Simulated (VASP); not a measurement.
# What goes wrong when the gap of SnS (Herzenbergite) is computed with a bad input

Some runs for the gap of SnS (Herzenbergite) get a fault in the input on purpose. Which of them show, and how? The starting structure is a measured crystal structure from the Crystallography Open Database. Cell and atoms stay as given unless a step says otherwise.

Program: VASP 6.6.1. Level of theory: Kohn-Sham DFT with plane waves and PAW; LDA. Results are calculated unless marked as measured.

The database entry behind the starting cell is an old determination (1935), so it need not match the best structure at ambient conditions.

## 1. The starting structure

It takes space group Pnma (No. 62, orthorhombic). The conventional cell has a = 11.180 Å, b = 3.980 Å, c = 4.330 Å, α = 90.00°, β = 90.00°, γ = 90.00°. Nearest to Sn lie 3 S at 2.62 to 2.68 Å. S has 3 Sn at 2.62 to 2.68 Å nearest. Farther neighbours and most contacts between anions are not listed.

As a file:

```cif
data_structure
_symmetry_space_group_name_H-M 'Pnma'
_symmetry_Int_Tables_number 62
_cell_length_a 11.1800
_cell_length_b 3.9800
_cell_length_c 4.3300
_cell_angle_alpha 90.000
_cell_angle_beta 90.000
_cell_angle_gamma 90.000
_cell_volume 192.67
loop_
_atom_site_label
_atom_site_type_symbol
_atom_site_symmetry_multiplicity
_atom_site_Wyckoff_symbol
_atom_site_fract_x
_atom_site_fract_y
_atom_site_fract_z
_atom_site_occupancy
Sn1 Sn 4 c 0.38200 0.75000 0.61500 1
S1 S 4 c 0.35000 0.25000 0.02200 1
```

## 2. Reference bands

Input file INCAR:

```
SYSTEM = SnS
PREC = Accurate
ENCUT = 350
EDIFF = 1E-06
NELM = 100
ISMEAR = 0
SIGMA = 0.03
LREAL = .FALSE.
ALGO = Normal
GGA = CA
NBANDS = 61
LORBIT = 11
LWAVE = .FALSE.
LCHARG = .FALSE.
KPAR = 4
```

Input file POSCAR:

```
SnS
1.0
   11.1800000000      0.0000000000      0.0000000000
    0.0000000000      3.9800000000      0.0000000000
    0.0000000000      0.0000000000      4.3300000000
Sn S
4 4
Direct
    0.3820000000      0.7500000000      0.6150000000
    0.8820000000      0.7500000000      0.8850000000
    0.6180000000      0.2500000000      0.3850000000
    0.1180000000      0.2500000000      0.1150000000
    0.3500000000      0.2500000000      0.0220000000
    0.8500000000      0.2500000000      0.4780000000
    0.6500000000      0.7500000000      0.9780000000
    0.1500000000      0.7500000000      0.5220000000
```

Input file KPOINTS:

```
Automatic mesh
0
Gamma
2 6 6
0 0 0
```

Input file KPOINTS_OPT:

```
Line mode
8
Line-mode
Reciprocal
  0.00000000   0.00000000   0.00000000 GAMMA
  0.00000000   0.50000000   0.00000000 X

  0.00000000   0.50000000   0.00000000 X
  0.00000000   0.50000000   0.50000000 S

  0.00000000   0.50000000   0.50000000 S
  0.00000000   0.00000000   0.50000000 Y

  0.00000000   0.00000000   0.50000000 Y
  0.00000000   0.00000000   0.00000000 GAMMA

  0.00000000   0.00000000   0.00000000 GAMMA
  0.50000000   0.00000000   0.00000000 Z

  0.50000000   0.00000000   0.00000000 Z
  0.50000000   0.50000000   0.00000000 U

  0.50000000   0.50000000   0.00000000 U
  0.50000000   0.50000000   0.50000000 R

  0.50000000   0.50000000   0.50000000 R
  0.50000000   0.00000000   0.50000000 T

  0.50000000   0.00000000   0.50000000 T
  0.50000000   0.00000000   0.00000000 Z

  0.00000000   0.00000000   0.50000000 Y
  0.50000000   0.00000000   0.50000000 T

  0.50000000   0.50000000   0.00000000 U
  0.00000000   0.50000000   0.00000000 X

  0.00000000   0.50000000   0.50000000 S
  0.50000000   0.50000000   0.50000000 R
```

Potentials, in the order of the species: Sn_d and S (LDA family, release 64).

Run with:

```sh
$ mpirun -np 4 vasp_std
```

The program printed:

```text
[banner, memory and clock lines left out]
running    4 mpi-ranks, on    1 nodes
 distrk:  each k-point on    1 cores,    4 groups
 distr:  one band on    1 cores,    1 groups

 POSCAR found type information on POSCAR SnS
 POSCAR found :  2 types and       8 ions
 LDA part: xc-table for (Slater(with rela. corr.)+CA(PZ))
 , standard interpolation
 POSCAR, INCAR and KPOINTS ok, starting setup
 FFT: planning ... GRIDC
 FFT: planning ... GRID_SOFT
 FFT: planning ... GRID
 WAVECAR not read
 entering main loop
       N       E                     dE             d eps       ncg     rms          rms(c)
DAV:   1     0.770789416649E+03    0.77079E+03   -0.28111E+04  4362   0.140E+03
DAV:   2     0.976436753517E+02   -0.67315E+03   -0.63246E+03  3928   0.443E+02
DAV:   3    -0.329044272933E+02   -0.13055E+03   -0.12502E+03  4562   0.161E+02
DAV:   4    -0.414214798050E+02   -0.85171E+01   -0.84175E+01  4632   0.443E+01
DAV:   5    -0.416834167822E+02   -0.26194E+00   -0.26167E+00  4710   0.819E+00    0.113E+01
DAV:   6    -0.404218956394E+02    0.12615E+01   -0.14459E+00  5347   0.642E+00    0.735E+00
DAV:   7    -0.403953490922E+02    0.26547E-01   -0.73272E-01  5048   0.255E+00    0.266E+00
DAV:   8    -0.403799436847E+02    0.15405E-01   -0.67523E-02  5311   0.143E+00    0.479E-01
DAV:   9    -0.403789816445E+02    0.96204E-03   -0.88409E-03  4840   0.548E-01    0.163E-01
DAV:  10    -0.403788602209E+02    0.12142E-03   -0.89348E-04  5311   0.161E-01    0.623E-02
DAV:  11    -0.403788926039E+02   -0.32383E-04   -0.23806E-04  4904   0.528E-02    0.433E-02
DAV:  12    -0.403788716625E+02    0.20941E-04   -0.63301E-05  5255   0.337E-02    0.126E-02
DAV:  13    -0.403788722444E+02   -0.58194E-06   -0.84125E-06  3976   0.144E-02
   1 F= -.40378872E+02 E0= -.40378872E+02  d E =-.293304E-18
 Start KPOINTS_OPT (optional k-point list driver)
k-point batch [1-32\96]
       N       E                     dE             ncg
DAV:   1     0.735506358345E+04   -0.35861E+05     4347
DAV:   2    -0.141838937369E+05   -0.21539E+05     3912
DAV:   3    -0.182761640793E+05   -0.40923E+04     4536
DAV:   4    -0.185418810995E+05   -0.26572E+03     4616
DAV:   5    -0.185498160214E+05   -0.79349E+01     4707
DAV:   6    -0.185501738288E+05   -0.35781E+00     5413
DAV:   7    -0.185501871595E+05   -0.13331E-01     5611
DAV:   8    -0.185501872586E+05   -0.99101E-04     5292
DAV:   9    -0.185501872614E+05   -0.28051E-05     3235
DAV:  10    -0.185501872619E+05   -0.50890E-06     2721
[...]
k-point batch [65-96\96]
       N       E                     dE             ncg
DAV:   1     0.734066639390E+04   -0.42425E+05     4439
DAV:   2    -0.141300720186E+05   -0.21471E+05     3936
DAV:   3    -0.182489136867E+05   -0.41188E+04     4619
DAV:   4    -0.185145595372E+05   -0.26565E+03     4568
DAV:   5    -0.185224764907E+05   -0.79170E+01     4795
DAV:   6    -0.185228633354E+05   -0.38684E+00     5213
DAV:   7    -0.185228794371E+05   -0.16102E-01     5662
DAV:   8    -0.185228796267E+05   -0.18959E-03     5154
DAV:   9    -0.185228796326E+05   -0.59241E-05     3371
DAV:  10    -0.185228796330E+05   -0.44640E-06     2820
```

Elapsed: 2.5 min, on 4 MPI ranks of AMD EPYC 7R43, shared host; peak memory 1.3 GiB; 9.9 min of CPU time.

Lines that name or quote the potential files are left out of all logs, and their timing lines are given in words.

From OUTCAR (step 2):

```text
ion  position               nearest neighbor table
   1  0.382  0.750  0.615-   8 2.62   5 2.68   5 2.68   5 3.27   5 3.27   3 3.45   3 3.45
   2  0.882  0.750  0.885-   7 2.62   6 2.68   6 2.68   6 3.27   6 3.27   4 3.45   4 3.45
   3  0.618  0.250  0.385-   6 2.62   7 2.68   7 2.68   7 3.27   7 3.27   1 3.45   1 3.45
   4  0.118  0.250  0.115-   5 2.62   8 2.68   8 2.68   8 3.27   8 3.27   2 3.45   2 3.45
   5  0.350  0.250  0.022-   4 2.62   1 2.68   1 2.68   1 3.27   1 3.27
   6  0.850  0.250  0.478-   3 2.62   2 2.68   2 2.68   2 3.27   2 3.27
   7  0.650  0.750  0.978-   2 2.62   3 2.68   3 2.68   3 3.27   3 3.27
   8  0.150  0.750  0.522-   1 2.62   4 2.68   4 2.68   4 3.27   4 3.27

  LATTYP: Found a simple orthorhombic cell.
 ALAT       =     3.9800000000
 B/A-ratio  =     1.0879396985
 C/A-ratio  =     2.8090452261

 Subroutine GETGRP returns: Found  8 space group operations
 (whereof  2 operations were pure point group operations)

The static configuration has the point symmetry S_2 .
 The point group associated with its full space group is D_2h.

 Found     32 irreducible k-points:

   k-points           NKPTS =     32   k-points in BZ     NKDIM =     32   number of bands    NBANDS=     61

   dimension x,y,z NGX =    70 NGY =   24 NGZ =   28
   dimension x,y,z NGXF=   140 NGYF=   48 NGZF=   56

   ENCUT  =  350.0 eV  25.72 Ry    5.07 a.u.  17.05  6.07  6.61*2*pi/ulx,y,z

   NELECT =      80.0000    total number of electrons

 k-points in reciprocal lattice and weights: Automatic mesh
   0.00000000  0.00000000  0.00000000       0.014
   0.50000000  0.00000000  0.00000000       0.014
   0.00000000  0.16666667  0.00000000       0.028
   0.50000000  0.16666667  0.00000000       0.028
   0.00000000  0.33333333  0.00000000       0.028
   0.50000000  0.33333333  0.00000000       0.028
   0.00000000  0.50000000  0.00000000       0.014
   0.50000000  0.50000000  0.00000000       0.014
   0.00000000  0.00000000  0.16666667       0.028
[...]
0.00000000  0.50000000  0.50000000       0.014
   0.50000000  0.50000000  0.50000000       0.014

 average (electrostatic) potential at core
       1-100.4801       2-100.4801       3-100.4801       4-100.4801       5 -85.7522
       6 -85.7522       7 -85.7522       8 -85.7522

 E-fermi :   6.1276

 k-point     1 :       0.0000    0.0000    0.0000
  band No.  band energies     occupation
    ...
     36       3.9277      2.00000
     37       4.2242      2.00000
     38       4.7898      2.00000
     39       5.2489      2.00000
     40       5.5191      2.00000
     41       6.8025      0.00000
     42       8.9398      0.00000
     43       9.0051      0.00000
     44       9.0167      0.00000
     45       9.3204      0.00000
    ...

 k-point     2 :       0.5000    0.0000    0.0000
  band No.  band energies     occupation
    ...
     36       3.7266      2.00000
     37       3.9988      2.00000
     38       3.9988      2.00000
     39       5.4318      2.00000
     40       5.4318      2.00000
     41       8.6371      0.00000
     42       8.6371      0.00000
     43       8.6909      0.00000
     44       8.6909      0.00000
     45       9.9379      0.00000
    ...

 k-point     3 :       0.0000    0.1667    0.0000
  band No.  band energies     occupation
    ...
     36       4.0059      2.00000
     37       4.2213      2.00000
     38       5.2419      2.00000
     39       5.3173      2.00000
     40       5.3926      2.00000
     41       7.0514      0.00000
     42       7.9288      0.00000
     43       8.9400      0.00000
     44       9.0958      0.00000
     45       9.2062      0.00000
    ...

  Total       -2.7494761     -3.3688225     -3.8723899      0.0000000      0.0000000      0.0000000
  in kB      -22.8637657    -28.0140524    -32.2015582      0.0000000      0.0000000      0.0000000
  external PRESSURE =     -27.6931254 kB  Pullay stress =       0.0000000 kB

  energy-cutoff  :      350.00
  volume of cell :      192.67
      direct lattice vectors                 reciprocal lattice vectors
    11.180000000  0.000000000  0.000000000     0.089445438  0.000000000  0.000000000
     0.000000000  3.980000000  0.000000000     0.000000000  0.251256281  0.000000000
     0.000000000  0.000000000  4.330000000     0.000000000  0.000000000  0.230946882

 POSITION                                       TOTAL-FORCE (eV/Angst)
 -----------------------------------------------------------------------------------
      4.27076      2.98500      2.66295        -0.127402     -0.000000      0.132296
      9.86076      2.98500      3.83205        -0.127402     -0.000000     -0.132296
      6.90924      0.99500      1.66705         0.127402      0.000000     -0.132296
      1.31924      0.99500      0.49795         0.127402      0.000000      0.132296
      3.91300      0.99500      0.09526         0.037976     -0.000000     -0.119338
      9.50300      0.99500      2.06974         0.037976     -0.000000      0.119338
      7.26700      2.98500      4.23474        -0.037976     -0.000000      0.119338
      1.67700      2.98500      2.26026        -0.037976     -0.000000     -0.119338
 -----------------------------------------------------------------------------------
    total drift:                                0.000000     -0.000000     -0.000000

  FREE ENERGIE OF THE ION-ELECTRON SYSTEM (eV)
  ---------------------------------------------------
  free  energy   TOTEN  =       -40.3788722444 eV

  energy  without entropy=      -40.3788722444  energy(sigma->0) =      -40.37887224

 total charge
# of ion       s       p       d       tot
------------------------------------------
    1        1.351   0.763  10.004  12.118
    2        1.351   0.763  10.004  12.118
    3        1.351   0.763  10.004  12.118
    4        1.351   0.763  10.004  12.118
    5        1.354   2.321   0.000   3.675
    6        1.354   2.321   0.000   3.675
    7        1.354   2.321   0.000   3.675
    8        1.354   2.321   0.000   3.675
--------------------------------------------------
tot         10.818  12.336  40.017  63.171

[... 3 further parts left out ...]
```

Spin-orbit coupling is off here; with elements this heavy it can split and shift levels by tenths of an eV. At this level the cell is under a tension of 2.8 GPa, so at these settings it is away from equilibrium.

The reference gap is 0.662 eV.

## 3. Bands with too few electronic steps

A slip made on purpose: too few electronic steps. Against step 2 the input has NELM = 4.

Changes to INCAR since step 2:

```diff
@@ -4,3 +4,3 @@
 EDIFF = 1E-06
-NELM = 100
+NELM = 4
 ISMEAR = 0
```

POSCAR is that of step 2.

KPOINTS is that of step 2.

KPOINTS_OPT is that of step 2.

Run with:

```sh
$ mpirun -np 4 vasp_std
```

The program printed:

```text
[... set-up lines as in an earlier step ...]
 entering main loop
       N       E                     dE             d eps       ncg     rms          rms(c)
[... 4 cycles as in an earlier step ...]
 -----------------------------------------------------------------------------
|                                                                             |
|           W    W    AA    RRRRR   N    N  II  N    N   GGGG   !!!           |
|           W    W   A  A   R    R  NN   N  II  NN   N  G    G  !!!           |
|           W    W  A    A  R    R  N N  N  II  N N  N  G       !!!           |
|           W WW W  AAAAAA  RRRRR   N  N N  II  N  N N  G  GGG   !            |
|           WW  WW  A    A  R   R   N   NN  II  N   NN  G    G                |
|           W    W  A    A  R    R  N    N  II  N    N   GGGG   !!!           |
|                                                                             |
|     The electronic self-consistency was not achieved in the given           |
|     number of steps (NELM). The forces and other quantities evaluated       |
|     might not be reliable so examine the results carefully. If you find     |
|     spurious results, we suggest increasing NELM, if you were close to      |
|     convergence or switching to a different ALGO or adjusting the           |
|     density mixing parameters otherwise.                                    |
|                                                                             |
 -----------------------------------------------------------------------------

   1 F= -.41421480E+02 E0= -.41421480E+02  d E =-.196245E-16
 Start KPOINTS_OPT (optional k-point list driver)
k-point batch [1-32\96]
       N       E                     dE             ncg
DAV:   1     0.738585774645E+04   -0.35830E+05     4321
DAV:   2    -0.141008112664E+05   -0.21487E+05     3912
DAV:   3    -0.181876746851E+05   -0.40869E+04     4557
DAV:   4    -0.184528765898E+05   -0.26520E+03     4624
[...]
k-point batch [65-96\96]
       N       E                     dE             ncg
DAV:   1     0.740992073427E+04   -0.42355E+05     4444
DAV:   2    -0.140414191566E+05   -0.21451E+05     3920
DAV:   3    -0.181597342690E+05   -0.41183E+04     4601
DAV:   4    -0.184257531020E+05   -0.26602E+03     4600
```

Wall time 56 s (4 MPI ranks); peak memory 1.4 GiB.

Parts of OUTCAR (step 3):

```text
  Total       -7.9081119     -4.5031066     -6.8854796      0.0000000      0.0000000      0.0000000
  in kB      -65.7613340    -37.4463971    -57.2574504      0.0000000      0.0000000      0.0000000
  external PRESSURE =     -53.4883938 kB  Pullay stress =       0.0000000 kB

 POSITION                                       TOTAL-FORCE (eV/Angst)
 -----------------------------------------------------------------------------------
      4.27076      2.98500      2.66295        -0.026879     -0.000000      0.043883
      9.86076      2.98500      3.83205        -0.026879      0.000000     -0.043883
      6.90924      0.99500      1.66705         0.026879      0.000000     -0.043883
      1.31924      0.99500      0.49795         0.026879     -0.000000      0.043883
      3.91300      0.99500      0.09526         0.119757      0.000000      0.075255
      9.50300      0.99500      2.06974         0.119757      0.000000     -0.075255
      7.26700      2.98500      4.23474        -0.119757      0.000000     -0.075255
      1.67700      2.98500      2.26026        -0.119757      0.000000      0.075255
 -----------------------------------------------------------------------------------
    total drift:                                0.000000     -0.000000     -0.000000

  FREE ENERGIE OF THE ION-ELECTRON SYSTEM (eV)
  ---------------------------------------------------
  free  energy   TOTEN  =       -41.4214798050 eV

  energy  without entropy=      -41.4214798050  energy(sigma->0) =      -41.42147980

[... 2 parts as in an earlier step ...]

[... 1 further part left out ...]
[key lines of the parts left out:]
E-fermi :   5.8873
```

The electronic loop didn't reach EDIFF within its 4 cycles (NELM).

## 4. Bands with a wide metal-type smearing

A slip made on purpose: a wide metal-type smearing. Against step 2 the input has ISMEAR = 1 and SIGMA = 1 (also changed: NELM).

Changes to INCAR since step 3:

```diff
@@ -4,5 +4,5 @@
 EDIFF = 1E-06
-NELM = 4
-ISMEAR = 0
-SIGMA = 0.03
+NELM = 60
+ISMEAR = 1
+SIGMA = 1
 LREAL = .FALSE.
```

POSCAR is that of step 3.

KPOINTS is that of step 3.

KPOINTS_OPT is that of step 3.

Run with:

```sh
$ mpirun -np 4 vasp_std
```

The program printed:

```text
[... set-up lines as in an earlier step ...]
 entering main loop
       N       E                     dE             d eps       ncg     rms          rms(c)
DAV:   1     0.770782728125E+03    0.77078E+03   -0.28111E+04  4362   0.140E+03
DAV:   2     0.976926224136E+02   -0.67309E+03   -0.63214E+03  3928   0.443E+02
DAV:   3    -0.327669963317E+02   -0.13046E+03   -0.12511E+03  4562   0.161E+02
DAV:   4    -0.412787348944E+02   -0.85117E+01   -0.84128E+01  4632   0.443E+01
[...]
DAV:  12    -0.402015975941E+02    0.28877E-04   -0.76477E-05  5271   0.376E-02    0.125E-02
DAV:  13    -0.402015985490E+02   -0.95489E-06   -0.10137E-05  4000   0.147E-02    0.444E-03
DAV:  14    -0.402015984436E+02    0.10540E-06   -0.53343E-07  2420   0.590E-03
   1 F= -.40201598E+02 E0= -.40370266E+02  d E =0.506004E+00
 Start KPOINTS_OPT (optional k-point list driver)
k-point batch [1-32\96]
       N       E                     dE             ncg
DAV:   1     0.734914963319E+04   -0.35867E+05     4347
DAV:   3    -0.182816180611E+05   -0.40916E+04     4536
DAV:   4    -0.185472545034E+05   -0.26564E+03     4616
DAV:   5    -0.185551851575E+05   -0.79307E+01     4715
DAV:   6    -0.185555400685E+05   -0.35491E+00     5384
DAV:   7    -0.185555538461E+05   -0.13778E-01     5619
DAV:   8    -0.185555539463E+05   -0.10017E-03     5258
DAV:   9    -0.185555539492E+05   -0.29525E-05     3243
DAV:  10    -0.185555539498E+05   -0.53546E-06     2711
[...]
k-point batch [65-96\96]
       N       E                     dE             ncg
DAV:   1     0.733516834289E+04   -0.42430E+05     4439
DAV:   2    -0.141359608296E+05   -0.21471E+05     3936
DAV:   3    -0.182543730468E+05   -0.41184E+04     4624
DAV:   4    -0.185199578616E+05   -0.26558E+03     4568
[...]
DAV:   8    -0.185282731604E+05   -0.18712E-03     5175
DAV:   9    -0.185282731661E+05   -0.57477E-05     3339
DAV:  10    -0.185282731666E+05   -0.44230E-06     2823
```

Wall time 2.3 min (4 MPI ranks); peak memory 1.4 GiB; 9.2 min of CPU time.

OUTCAR, selected parts (step 4):

```text
  Total       -2.7539927     -4.0028469     -4.0417397      0.0000000      0.0000000      0.0000000
  in kB      -22.9013241    -33.2863970    -33.6098171      0.0000000      0.0000000      0.0000000
  external PRESSURE =     -29.9325127 kB  Pullay stress =       0.0000000 kB

 POSITION                                       TOTAL-FORCE (eV/Angst)
 -----------------------------------------------------------------------------------
      4.27076      2.98500      2.66295        -0.132273     -0.000000      0.135232
      9.86076      2.98500      3.83205        -0.132273     -0.000000     -0.135232
      6.90924      0.99500      1.66705         0.132273     -0.000000     -0.135232
      1.31924      0.99500      0.49795         0.132273      0.000000      0.135232
      3.91300      0.99500      0.09526         0.028757      0.000000     -0.138785
      9.50300      0.99500      2.06974         0.028757     -0.000000      0.138785
      7.26700      2.98500      4.23474        -0.028757     -0.000000      0.138785
      1.67700      2.98500      2.26026        -0.028757      0.000000     -0.138785
 -----------------------------------------------------------------------------------
    total drift:                                0.000000     -0.000000     -0.000000

  FREE ENERGIE OF THE ION-ELECTRON SYSTEM (eV)
  ---------------------------------------------------
  free  energy   TOTEN  =       -40.2015984436 eV

  energy  without entropy=      -40.7076021813  energy(sigma->0) =      -40.37026636

[... 2 parts as in an earlier step ...]

[... 1 further part left out ...]
[key lines of the parts left out:]
E-fermi :   6.2803
```

The log as kept lacks single lines of electronic cycles.

With a wide metal-type smearing the gap is 0.661 eV, +0.000 eV from the reference.

(Continued in part 2 of 2.)

[Lines on the potential files, build, host, timing and source positions are cut from VASP's logs without a mark.]

[Logs are printed without paths, hosts, clocks, repeated set-up lines and the standing remarks that a program may print on its own settings, such as how far it seeks lower states.]

[Hosts, paths, dates, database ids (printed as entryN), source tags and the programs' standing remarks are cut or masked in the printed files.]
